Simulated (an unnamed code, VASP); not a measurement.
## Cs4PbBr6: VASP beside the unnamed code

Aim: how closely do two programs agree when they are given the same cell, functional and k mesh? The cell is taken from a series of runs on this material, whose earlier steps may have relaxed, scaled, displaced or heated it; both programs get it as it stands.

Calculated with the unnamed code; plane waves, with VASP 6.6.1 beside it; PBEsol.

### 1. Starting point

Symmetry: R-3c, No. 167, trigonal system. Conventional cell: a = 13.722 Å, b = 13.722 Å, c = 17.299 Å, α = 90.00°, β = 90.00°, γ = 120.00°. Nearest to Cs lie 8 Br at 3.69 to 3.83 Å. Nearest to Cs lie 6 Br at 3.56 Å. Nearest to Pb lie 6 Br at 3.03 Å. Nearest to Br lie 1 Pb at 3.03 Å and 5 Cs at 3.56 to 3.83 Å. Farther neighbours and most contacts between anions are not listed.

### 2. The unnamed code: single point, PBEsol

Unnamed-code runs on PAW files that the input asks for by source.

A single point takes one fixed geometry, so differences don't come from the geometry; what else differs is listed under the comparison.

Input file input.yaml:

```yaml
crystal:
  lattice:
    - [6.8611, 3.9612579319, 5.7663333333]
    - [-6.8611, 3.9612579319, 5.7663333333]
    - [0.0, -7.9225158639, 5.7663333333]
  atoms:
    - { symbol: Cs, position: [0.6250501667, 0.8749498333, 0.25] }
    - { symbol: Cs, position: [0.25, 0.6250501667, 0.8749498333] }
    - { symbol: Cs, position: [0.8749498333, 0.25, 0.6250501667] }
    - { symbol: Cs, position: [0.3749498333, 0.1250501667, 0.75] }
    - { symbol: Cs, position: [0.75, 0.3749498333, 0.1250501667] }
    - { symbol: Cs, position: [0.1250501667, 0.75, 0.3749498333] }
    - { symbol: Cs, position: [0.25, 0.25, 0.25] }
    - { symbol: Cs, position: [0.75, 0.75, 0.75] }
    - { symbol: Pb, position: [0.0, 0.0, 0.0] }
    - { symbol: Pb, position: [0.5, 0.5, 0.5] }
    - { symbol: Br, position: [0.92752, 0.70596, 0.06211] }
    - { symbol: Br, position: [0.06211, 0.92752, 0.70596] }
    - { symbol: Br, position: [0.70596, 0.06211, 0.92752] }
    - { symbol: Br, position: [0.43789, 0.79404, 0.57248] }
    - { symbol: Br, position: [0.79404, 0.57248, 0.43789] }
    - { symbol: Br, position: [0.57248, 0.43789, 0.79404] }
    - { symbol: Br, position: [0.07248, 0.29404, 0.93789] }
    - { symbol: Br, position: [0.93789, 0.07248, 0.29404] }
    - { symbol: Br, position: [0.29404, 0.93789, 0.07248] }
    - { symbol: Br, position: [0.56211, 0.20596, 0.42752] }
    - { symbol: Br, position: [0.20596, 0.42752, 0.56211] }
    - { symbol: Br, position: [0.42752, 0.56211, 0.20596] }
kpoints:
  mp_grid: { grid: [4, 4, 4] }
scf:
  occupations: { method: fermi_dirac, width: 0.02 }
  n_extra_bands: 15
hamiltonian:
  xc: pbesol
  pseudopotentials: { kind: paw, source: dft }
output:
  forces: true
  core_levels:
    shells: { Cs: ["3d"], Br: ["3d"], Pb: ["4f"] }
    counted_from: conduction_bottom
    add_spin: false
```

The run is started by

```
$ dft run input.yaml --threads 4 --pin off --max-ram 10240MiB --backend cpu --events-out ev --progress --plain --runs-dir out
```

Numbers of over 12 decimals in the logs are rounded to 6 here.

What it wrote:

```text
scf.n_extra_bands = 15 over 160 filled bands (N_el = 320.0): the run solves 175 bands
Engine: dft, x86_64-unknown-linux-gnu
Pseudopotentials: kind: paw
Pseudopotential: Cs, paw, valence charge 9, recommended cutoff 520 eV (normal), Cs.paw
Pseudopotential: Pb, paw, valence charge 22, recommended cutoff 580 eV (normal), Pb.paw
Pseudopotential: Br, paw, valence charge 17, recommended cutoff 680 eV (normal), Br.paw
Functional definition: PBEsol
  exchange = pbesol_x
  correlation = pbesol_c
Crystal: 22 atoms, lattice volume = 940.325 Å³
Basis set: ecut = 680 eV, 37825 PW (Γ), exchange–correlation on 180×180×180 points (8 copies of the dense FFT grid, shifted against one another)
Bands: 175, of which v1, the nominal top of the filled ones, is band 160 counted from 1 (159 counted from 0)
Symmetry: 12 space group operations
Space group: R-3c (ITA 167), of the structure as read, at distance tolerance 9.8e-5 Å
k-points: 13 of 64
Non-local potential: Cs, projectors of the file, l = 0: 3, l = 1: 2, l = 2: 2, l = 3: 3
Non-local potential: Pb, projectors of the file, l = 0: 3, l = 1: 3, l = 2: 3, l = 3: 2
Non-local potential: Br, projectors of the file, l = 0: 2, l = 1: 2, l = 2: 3, l = 3: 1
PAW form: soft (Blöchl's): semilocal exchange-correlation on the pseudo side does not see the compensation charge
PAW frozen core: Cs, regenerated for the run's functional, and the local potential with it (the file was generated under x = pbe(κ = 0.804, μ = 0.219515), c = pbe(β = 0.066725))
PAW frozen core: Pb, regenerated for the run's functional, and the local potential with it (the file was generated under x = pbe(κ = 0.804, μ = 0.219515), c = pbe(β = 0.066725))
PAW frozen core: Br, regenerated for the run's functional, and the local potential with it (the file was generated under x = pbe(κ = 0.804, μ = 0.219515), c = pbe(β = 0.066725))
PAW one-centre angular grid: Cs, 194 points (default); XC on 64 Gauss nodes
PAW one-centre angular grid: Pb, 590 points (default); XC on 64 Gauss nodes
PAW one-centre angular grid: Br, 590 points (default); XC on 64 Gauss nodes
Initial density: superposition of atomic densities (chi_scale 0.1, normalization cell, long waves kept (reshape's long-wave potential 0.01 eV rms))
Initial wavefunctions: pseudopotential atomic-orbital guess
Functional: x = pbesol(κ = 0.804, μ = 0.123457), c = pbesol(β = 0.046)
SCF iter   1: F=—  HF=-148289.451477 eV  |F-HF|=—  |Δ(HF+E_count)|=         —  Δρ=4.41e-2  dr2=4.18e1  ethr=3.10e-3  ⟨swp⟩=23.1  Hψ=20188  notcnv=0  defer=5
preconditioner: auto → Resta (q_TF=auto, 2.280 Å⁻¹)  ε∞=3.1  [insulator: Δε(μ)=2.238 eV  Ē_g=10.770 eV  σ=0.020 eV  W_gap=1.00  n_scr=178 (ndim 8)  ℏωp=15.7 eV  f_vac=0.108  D(μ)=0.00/eV (n_scr^D=0)  ε∞_Penn≈3.1]
SCF iter   2: F=—  HF=-148275.652699 eV  |F-HF|=—  |Δ(HF+E_count)|=    1.38e1  Δρ=1.47e-2  dr2=6.02e0  ethr=3.10e-3  ⟨swp⟩=7.8  Hψ=6600  notcnv=0  defer=108
SCF iter   3: F=—  HF=-148272.912886 eV  |F-HF|=—  |Δ(HF+E_count)|=    2.74e0  Δρ=4.96e-3  dr2=6.74e-1  ethr=1.88e-3  ⟨swp⟩=8.5  Hψ=6116  notcnv=0  defer=104
SCF iter   4: F=—  HF=-148272.738826 eV  |F-HF|=—  |Δ(HF+E_count)|=   1.74e-1  Δρ=2.18e-3  dr2=6.77e-2  ethr=2.11e-4  ⟨swp⟩=8.5  Hψ=5099  notcnv=0  defer=111
SCF iter   5: F=—  HF=-148272.766615 eV  |F-HF|=—  |Δ(HF+E_count)|=   2.78e-2  Δρ=4.24e-4  dr2=3.00e-3  ethr=2.12e-5  ⟨swp⟩=6.2  Hψ=4808  notcnv=0  defer=113
SCF iter   6: F=—  HF=-148272.772368 eV  |F-HF|=—  |Δ(HF+E_count)|=   5.75e-3  Δρ=1.51e-4  dr2=4.17e-4  ethr=9.37e-7  ⟨swp⟩=4.0  Hψ=4620  notcnv=0  defer=113
SCF iter   7: F=—  HF=-148272.773209 eV  |F-HF|=—  |Δ(HF+E_count)|=   8.41e-4  Δρ=7.14e-5  dr2=6.47e-5  ethr=1.30e-7  ⟨swp⟩=3.2  Hψ=4916  notcnv=0  defer=113
SCF iter   8: F=—  HF=-148272.773181 eV  |F-HF|=—  |Δ(HF+E_count)|=   2.86e-5  Δρ=1.50e-5  dr2=4.28e-6  ethr=2.02e-8  ⟨swp⟩=3.8  Hψ=5551  notcnv=0  defer=113
SCF iter   9: F=—  HF=-148272.773193 eV  |F-HF|=—  |Δ(HF+E_count)|=   1.22e-5  Δρ=4.88e-6  dr2=4.36e-7  ethr=1.34e-9  ⟨swp⟩=3.8  Hψ=5215  notcnv=0  defer=113
SCF iter  10: F=-148272.773193 eV  HF=-148272.773193 eV  |F-HF|=7.35e-8  |Δ(HF+E_count)|=   2.50e-7  Δρ=1.44e-6  dr2=3.37e-8  ethr=3.13e-11  ⟨swp⟩=33.2  Hψ=23735  notcnv=0
SCF 1 converged in 10 iterations: F = -148272.773193 eV  dr2 = 3.37e-8
  greatest PAW one-centre occupation: 1.000 electrons in one spin orbital (limit 2), on the Pb atom at site 8 (counted from 0), in its partial waves of l = 0
── core hole 1/4: 3d of Cs 0 ──
── 3d of Cs 0: 726.403 eV over the cell without the hole, in 16 iterations ──
── core hole 2/4: 3d of Cs 6 ──
── 3d of Cs 6: 726.292 eV over the cell without the hole, in 15 iterations ──
── core hole 3/4: 4f of Pb 8 ──
── 4f of Pb 8: 139.541 eV over the cell without the hole, in 14 iterations ──
── core hole 4/4: 3d of Br 10 ──
[...]
atom  13  Br     0.02721298     0.00925809     0.01483162
  atom  14  Br     0.02721298    -0.00925809    -0.01483162
  atom  15  Br    -0.02162423    -0.01893809    -0.01483162
  atom  16  Br    -0.00558875     0.02819618    -0.01483162
  atom  17  Br     0.02162423    -0.01893809    -0.01483162
  atom  18  Br     0.00558875     0.02819618    -0.01483162
  atom  19  Br    -0.02721298    -0.00925809    -0.01483162
  atom  20  Br    -0.02721298     0.00925809     0.01483162
  atom  21  Br     0.02162423     0.01893809     0.01483162
  atom  22  Br     0.00558875    -0.02819618     0.01483162
  max |Σ_I F_I| component: 5.20e-18 eV/Å
--- Band table (eV; the first three rows and the last of 13) ---
  k-point 0: bands = [... 156 lower, 2.8424, 2.8424, 3.1246, 3.4682, 7.2750, 7.6079, 7.6509, 7.6509, ... 11 higher]
  k-point 1: bands = [... 156 lower, 2.8343, 2.8381, 3.2426, 3.4413, 7.3510, 7.4791, 7.6180, 7.7449, ... 11 higher]
  k-point 2: bands = [... 156 lower, 2.8187, 2.8187, 3.3723, 3.3723, 7.4711, 7.4711, 7.6545, 7.6545, ... 11 higher]
  k-point 12: bands = [... 156 lower, 2.8082, 2.8082, 3.4642, 3.4642, 7.4064, 7.4064, 7.4064, 7.4064, ... 11 higher]
--- Core levels from the conduction bottom, as differences alone (as output.core_levels.counted_from types it; a hole's nearest image at 9.8 Å) ---
  the holes have no spin, as output.core_levels.add_spin types it
  atom         alike  shell      binding/eV   shift/eV difference/eV images/eV   SCF
  Cs 0             6     3d               –     +0.000       726.403         –    16
  Cs 6             2     3d               –     -0.112       726.292         –    15
  Pb 8             2     4f               –     +0.000       139.541         –    14
  Br 10           12     3d               –     +0.000        70.102         –    17
  the dataset of Cs with a 3d hole: scattering error 0.014 eV; free atom: scalar-relativistic, large components (the file's core density is near none of the free atoms compared)
  the two lines of Cs's 3d: 3d3/2 +8.338 eV and 3d5/2 -5.559 eV off its levels, 2 : 3 in strength
  the dataset of Pb with a 4f hole: scattering error 0.004 eV; free atom: Dirac core, large and small components
  the two lines of Pb's 4f: 4f5/2 +2.749 eV and 4f7/2 -2.062 eV off its levels, 3 : 4 in strength
  the dataset of Br with a 3d hole: scattering error 0.001 eV; free atom: Dirac core, large and small components
  the two lines of Br's 3d: 3d3/2 +0.616 eV and 3d5/2 -0.411 eV off its levels, 2 : 3 in strength
```

Run time: 75 min. Hardware: 4 threads of Intel Xeon at 2.50GHz (Skylake/Cascade Lake), shared host; peak memory 9.2 GiB.

In the SCF lines HF is the Harris–Foulkes energy and dr2 the Hartree energy of the density residual, in eV; the loop may stop once dr2 is under the threshold and the program's other checks hold. Hψ counts applications of the Hamiltonian.

(Continued in part 2 of 2.)

[Lines on the potential files, build, host, timing and source positions are cut from VASP's logs without a mark.]

[Logs are printed without paths, hosts, clocks, repeated set-up lines and the standing remarks that a program may print on its own settings, such as how far it seeks lower states.]

[Hosts, paths, dates, database ids (printed as entryN), source tags and the programs' standing remarks are cut or masked in the printed files.]

[VASP runs that did not converge can be left out without a line of their own.]
